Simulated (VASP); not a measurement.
# GaFe (P-6m2) in VASP: single point with PBEsol

Aim: the single point of GaFe with PBEsol.

Everything below comes from runs of VASP 6.6.1. Logs are shortened: lines on timing, memory, paths and dates and some standing lists are left out, and cuts for length are marked.

### 1 The cell of the first run

It takes space group P-6m2 (No. 187, hexagonal). The conventional cell has a = 2.748 Å, b = 2.748 Å, c = 4.031 Å, α = 90.00°, β = 90.00°, γ = 120.00°. Ga (site symmetry -6m2) has 6 Fe at 2.56 Å and 6 Ga at 2.75 Å within 3.4 Å. Fe (site symmetry -6m2) has 6 Ga at 2.56 Å and 6 Fe at 2.75 Å within 3.4 Å.

### 2 Single point, PBEsol, collinear spin, ferromagnetic start

The input, INCAR:

```
SYSTEM = GaFe
PREC = Accurate
ENCUT = 520
EDIFF = 1E-6
ISMEAR = -1
SIGMA = 0.1
LREAL = .False.
LASPH = .True.
NELM = 150
ALGO = Normal
ISIF = 2
LWAVE = .False.
LCHARG = .False.
ISPIN = 2
MAGMOM = 0 3.5
LORBIT = 11
LMAXMIX = 4
GGA = PS
NBANDS = 22
```

The input, KPOINTS:

```
Automatic mesh
0
Gamma
  11 11 6
  0 0 0
```

The input, POSCAR:

```
GaFe
1.0
    2.7481310000      0.0000000000      0.0000000000
   -1.3740650000      2.3799510000      0.0000000000
    0.0000000000      0.0000000000      4.0307820000
Ga Fe
1 1
Direct
    0.0000000000      0.0000000000      0.5000000000
    0.6666666667      0.3333333333      0.0000000000
```

Potentials or basis: VASP PAW PBE potentials, release 64 (Ga_d, Fe).

On the command line:

```console
> cat potpaw_PBE.64/Ga_d/POTCAR potpaw_PBE.64/Fe/POTCAR > POTCAR
> mpirun -np 1 vasp_std > vasp.out
```

OUTCAR:

```text
SYSTEM = GaFe
   PREC = Accurate
   ENCUT = 520
   EDIFF = 1E-6
   ISMEAR = -1
   LREAL = .False.
   LASPH = .True.
   NELM = 150
   ISIF = 2
   ISPIN = 2
   LORBIT = 11
   GGA = PS

 ion  position               nearest neighbor table
   1  0.000  0.000  0.500-   2 2.56   2 2.56   2 2.56   2 2.56   2 2.56   2 2.56
   2  0.667  0.333  0.000-   1 2.56   1 2.56   1 2.56   1 2.56   1 2.56   1 2.56

  LATTYP: Found a hexagonal cell.
 ALAT       =     2.7481310000
 C/A-ratio  =     1.4667357560

  Lattice vectors:

 A1 = (   2.7481310000,   0.0000000000,   0.0000000000)
 A2 = (  -1.3740650000,   2.3799510000,   0.0000000000)
 A3 = (   0.0000000000,   0.0000000000,   4.0307820000)

Analysis of symmetry for initial positions (statically):
=====================================================================
 Subroutine PRICEL returns:
 Original cell was already a primitive cell.

 Routine SETGRP: Setting up the symmetry group for a
 hexagonal supercell.

 Subroutine GETGRP returns: Found 12 space group operations
 (whereof 12 operations were pure point group operations)
 out of a pool of 24 trial point group operations.

The static configuration has the point symmetry D_3h.

Analysis of symmetry for dynamics (positions and initial velocities):
=====================================================================
 Subroutine PRICEL returns:
 Original cell was already a primitive cell.

 Routine SETGRP: Setting up the symmetry group for a
 hexagonal supercell.

 Subroutine GETGRP returns: Found 12 space group operations
 (whereof 12 operations were pure point group operations)
 out of a pool of 24 trial point group operations.

The dynamic configuration has the point symmetry D_3h.

Analysis of structural, dynamic, and magnetic symmetry:
=====================================================================
 Subroutine PRICEL returns:
 Original cell was already a primitive cell.

 Routine SETGRP: Setting up the symmetry group for a
 hexagonal supercell.

 Subroutine GETGRP returns: Found 12 space group operations
 (whereof 12 operations were pure point group operations)
 out of a pool of 24 trial point group operations.

The overall configuration has the point symmetry D_3h.

 Subroutine INISYM returns: Found 12 space group operations
 (whereof 12 operations are pure point group operations),
 and found     1 'primitive' translations

----------------------------------------------------------------------------------------

                                     Primitive cell

  volume of cell :      26.3630

  direct lattice vectors                    reciprocal lattice vectors
     2.748131000  0.000000000  0.000000000     0.363883672  0.210088283  0.000000000
    -1.374065000  2.379951000  0.000000000     0.000000000  0.420176718  0.000000000
     0.000000000  0.000000000  4.030782000     0.000000000  0.000000000  0.248090817

  length of vectors
     2.748131000  2.748130526  4.030782000     0.420176645  0.420176718  0.248090817

  position of ions in fractional coordinates (direct lattice)
     0.000000000  0.000000000  0.500000000
     0.666666667  0.333333333  0.000000000

  ion indices of the primitive-cell ions
   primitive index   ion index
                 1           1
                 2           2

----------------------------------------------------------------------------------------

 KPOINTS: Automatic mesh

Automatic generation of k-mesh.
 Grid dimensions read from file:
 generate k-points for:   11   11    6

 Generating k-lattice:

  Cartesian coordinates                     Fractional coordinates (reciprocal lattice)
     0.033080334  0.019098935  0.000000000     0.090909091 -0.000000000  0.000000000
     0.000000000  0.038197883  0.000000000     0.000000000  0.090909091  0.000000000
     0.000000000  0.000000000  0.041348470     0.000000000  0.000000000  0.166666667

  Length of vectors
     0.038197877  0.038197883  0.041348470

  Shift w.r.t. Gamma in fractional coordinates (k-lattice)
     0.000000000  0.000000000  0.000000000

 Subroutine IBZKPT returns following result:
 ===========================================

 Found     64 irreducible k-points:

 Following reciprocal coordinates:
            Coordinates               Weight
  0.000000  0.000000  0.000000      1.000000
  0.090909  0.000000  0.000000      6.000000
  0.181818  0.000000  0.000000      6.000000
  0.272727  0.000000  0.000000      6.000000
  0.363636  0.000000  0.000000      6.000000
  0.454545  0.000000  0.000000      6.000000
[... 16 lines left out ...]
  0.090909  0.090909  0.166667     12.000000
  0.181818  0.090909  0.166667     24.000000
 [... further k-points ...]
   k-points           NKPTS =     64   k-points in BZ     NKDIM =     64   number of bands    NBANDS=     22
   number of dos      NEDOS =    301   number of ions     NIONS =      2
   total plane-waves  NPLWV =  12000
   dimension x,y,z NGX =    20 NGY =   20 NGZ =   30
   dimension x,y,z NGXF=    40 NGYF=   40 NGZF=   60
   ions per type =               1   1
   NGX,Y,Z   is equivalent  to a cutoff of  12.10, 12.10, 12.37 a.u.
   NGXF,Y,Z  is equivalent  to a cutoff of  24.20, 24.20, 24.75 a.u.
 SYSTEM =  GaFe
   PREC   = accura    normal or accurate (medium, high low for compatibility)
   ISTART =      0    job   : 0-new  1-cont  2-samecut
   ICHARG =      2    charge: 1-file 2-atom 10-const
   ISPIN  =      2    spin polarized calculation?
   LNONCOLLINEAR =      F non collinear calculations
   LSORBIT =      F    spin-orbit coupling
   LASPH  =      T    aspherical Exc in radial PAW
   ENCUT  =  520.0 eV  38.22 Ry    6.18 a.u.   5.11  5.11  7.49*2*pi/ulx,y,z
   NELM   =    150;   NELMIN=  2; NELMDL= -5     # of ELM steps
   EDIFF  = 0.1E-05   stopping-criterion for ELM
   LREAL  =      F    real-space projection
   EDIFFG = 0.1E-04   stopping-criterion for IOM
   NSW    =      0    number of steps for IOM
   IBRION =     -1    ionic relax: 0-MD 1-quasi-New 2-CG
   NFREE  =      0    steps in history (QN), initial steepest desc. (CG)
   ISIF   =      2    stress and relaxation
   ISYM   =      2    0-nonsym 1-usesym 2-fastsym
   POTIM  = 0.5000    time-step for ionic-motion
   TEBEG  =    0.0;   TEEND  =   0.0 temperature during run
   PSTRESS=    0.0 pullay stress
   NELECT =      21.0000    total number of electrons
   NUPDOWN=      -1.0000    fix difference up-down
   EMIN   =  10.00;   EMAX   =-10.00  energy-range for DOS
   EFERMI =   0.00;   METHOD = LEGACY
   ISMEAR =    -1;   SIGMA  =   0.10  broadening in eV -4-tet -1-fermi 0-gaus
   EFERMI_NEDOS =   21; number of points for ismear=-14 and -15
   IALGO  =     38    algorithm
   IMIX   =      4    mixing-type and parameters
     AMIX     =   0.40;   BMIX     =  1.00
     AMIX_MAG =   1.60;   BMIX_MAG =  1.00
  volume/ion in A,a.u.               =      13.18        88.95
  Fermi-wavevector in a.u.,A,eV,Ry     =   1.517573  2.867798 31.334608  2.303029
  Thomas-Fermi vector in A             =   2.626810
   LORBIT       =     11    0 simple, 1 ext, 2 COOP (PROOUT), +10 PAW based schemes
   GGA     = PS    functional components
   LHFCALC =     F    Hartree Fock is set to
   AEXX    =    0.0000 exact exchange contribution
   IVDW    =     0    specifies the selected vdW correction
   LEPSILON=     F    determine dielectric tensor
   LRPA    =     F    only Hartree local field effects (RPA)
 spin polarized calculation
  energy-cutoff  :      520.00
  volume of cell :       26.36
 maximum number of plane-waves:       727
   NGX = 11   NGY = 11   NGZ = 15

 number of electron      21.0000027 magnetization       1.9856410

 Free energy of the ion-electron system (eV)
  ---------------------------------------------------
  ext. energy  EPLUGINS =         0.00000000
  ---------------------------------------------------
  free energy    TOTEN  =       -12.46308389 eV

  energy without entropy =      -12.40962266  energy(sigma->0) =      -12.43635327

 E-fermi :   6.7595     XC(G=0): -12.7646

 val. band max:        6.7491617253   @ k =   0.0909   0.0000   0.1667
 cond. band min:       6.7705587078   @ k =   0.3636   0.0909   0.5000
 fundamental gap:      0.0213969825
 Fermi energy:         6.7594729102

 spin component 1

 k-point     1 :       0.0000    0.0000    0.0000
  band No.  band energies     occupation
      1      -8.1658      1.00000
      2      -8.1159      1.00000
      3      -8.1159      1.00000
      4      -7.8265      1.00000
      5      -7.8265      1.00000
      6      -4.7927      1.00000
[... 14 lines left out ...]
     21      30.9722      0.00000
     22      30.9722      0.00000

 k-point     2 :       0.0909    0.0000    0.0000
  band No.  band energies     occupation
      1      -8.1504      1.00000
      2      -8.1165      1.00000
      3      -8.0873      1.00000
      4      -7.8499      1.00000
      5      -7.8318      1.00000
      6      -4.5740      1.00000
[... 14 lines left out ...]
     21      29.6071      0.00000
     22      30.2045      0.00000

 k-point     3 :       0.1818    0.0000    0.0000
  band No.  band energies     occupation
      1      -8.1879      1.00000
      2      -8.0468      1.00000
      3      -8.0098      1.00000
      4      -7.9116      1.00000
      5      -7.8459      1.00000
      6      -3.9109      1.00000
[... 14 lines left out ...]
     21      28.6470      0.00000
     22      29.1719      0.00000
[... 476 lines left out ...]
 k-point    23 :       0.0909    0.0909    0.1667
  band No.  band energies     occupation
      1      -8.1474      1.00000
      2      -8.1093      1.00000
      3      -8.0164      1.00000
      4      -7.8947      1.00000
      5      -7.8425      1.00000
      6      -3.9064      1.00000
[... 14 lines left out ...]
     21      29.0293      0.00000
     22      30.2458      0.00000

 k-point    24 :       0.1818    0.0909    0.1667
  band No.  band energies     occupation
      1      -8.1928      1.00000
      2      -8.0411      1.00000
      3      -7.9643      1.00000
      4      -7.9178      1.00000
      5      -7.8616      1.00000
      6      -3.0322      1.00000
[... 14 lines left out ...]
     21      28.2012      0.00000
     22      29.6745      0.00000

 [... further k-points ...]

 spin component 2

 k-point     1 :       0.0000    0.0000    0.0000
  band No.  band energies     occupation
      1      -8.1947      1.00000
      2      -8.1318      1.00000
      3      -8.1318      1.00000
      4      -7.8424      1.00000
      5      -7.8424      1.00000
      6      -4.8042      1.00000
[... 14 lines left out ...]
     21      30.9141      0.00000
     22      30.9141      0.00000

 k-point     2 :       0.0909    0.0000    0.0000
  band No.  band energies     occupation
      1      -8.1758      1.00000
      2      -8.1357      1.00000
      3      -8.1030      1.00000
      4      -7.8659      1.00000
      5      -7.8475      1.00000
      6      -4.5851      1.00000
[... 14 lines left out ...]
     21      29.6949      0.00000
     22      30.2760      0.00000

 k-point     3 :       0.1818    0.0000    0.0000
  band No.  band energies     occupation
      1      -8.2066      1.00000
      2      -8.0722      1.00000
      3      -8.0249      1.00000
      4      -7.9280      1.00000
      5      -7.8614      1.00000
      6      -3.9198      1.00000
[... 14 lines left out ...]
     21      28.7685      0.00000
     22      29.3442      0.00000
[... 476 lines left out ...]
 k-point    23 :       0.0909    0.0909    0.1667
  band No.  band energies     occupation
      1      -8.1636      1.00000
      2      -8.1346      1.00000
      3      -8.0343      1.00000
      4      -7.9107      1.00000
      5      -7.8582      1.00000
      6      -3.9226      1.00000
[... 14 lines left out ...]
     21      29.0884      0.00000
     22      30.4031      0.00000

 k-point    24 :       0.1818    0.0909    0.1667
  band No.  band energies     occupation
      1      -8.2101      1.00000
      2      -8.0640      1.00000
      3      -7.9804      1.00000
      4      -7.9361      1.00000
      5      -7.8772      1.00000
      6      -3.0417      1.00000
[... 14 lines left out ...]
     21      28.5002      0.00000
     22      29.8517      0.00000

 [... further k-points ...]

------------------------ aborting loop because EDIFF is reached ----------------------------------------

  FORCE on cell =-STRESS in cart. coord.  units (eV):
  Direction    XX          YY          ZZ          XY          YZ          ZX
  --------------------------------------------------------------------------------------
  -------------------------------------------------------------------------------------
  Total       -1.0504659     -1.0504657     -1.2813330     -0.0000002      0.0000000      0.0000000
  in kB      -63.8407225    -63.8407087    -77.8713733     -0.0000134      0.0000000      0.0000000
  external PRESSURE =     -68.5176015 kB  Pullay stress =       0.0000000 kB

 VOLUME and BASIS-vectors are now :
 -----------------------------------------------------------------------------
  energy-cutoff  :      520.00
  volume of cell :       26.36
      direct lattice vectors                 reciprocal lattice vectors
     2.748131000  0.000000000  0.000000000     0.363883672  0.210088283  0.000000000
    -1.374065000  2.379951000  0.000000000     0.000000000  0.420176718  0.000000000
     0.000000000  0.000000000  4.030782000     0.000000000  0.000000000  0.248090817

 POSITION                                       TOTAL-FORCE (eV/Angst)
 -----------------------------------------------------------------------------------
      0.00000      0.00000      2.01539         0.000000      0.000000      0.000000
      1.37407      0.79332      0.00000        -0.000000      0.000000      0.000000
 -----------------------------------------------------------------------------------
    total drift:                                0.000000      0.000001      0.000000

  FREE ENERGIE OF THE ION-ELECTRON SYSTEM (eV)
  ---------------------------------------------------
  free  energy   TOTEN  =       -12.4630838896 eV

  energy  without entropy=      -12.4096226551  energy(sigma->0) =      -12.43635327

 total charge

# of ion       s       p       d       tot
------------------------------------------
    1        0.913   0.842  10.018  11.773
    2        0.392   0.455   6.267   7.114
--------------------------------------------------
tot          1.305   1.297  16.286  18.888

 magnetization (x)

# of ion       s       p       d       tot
------------------------------------------
    1       -0.022  -0.062  -0.001  -0.085
    2        0.000  -0.013   2.111   2.098
--------------------------------------------------
tot         -0.022  -0.075   2.110   2.013
```

It took 89 s on 1 thread of AMD EPYC 7R43 (Zen 3), shared host; peak memory 0.15 GiB.

What came out:

| Item | Value |
| --- | --- |
| Free energy | -12.4631 eV |
| Pressure | -6.9 GPa |
| Net moment | 1.99 μB per cell |
| Site moments | Ga -0.09; Fe +2.10 μB |
| Valence electrons inside the program's atomic spheres | Ga 11.77; Fe 7.11 |

Caveat: the cell stands under tension; the PAW data sets were made with another functional, which shifts forces and pressure a little.
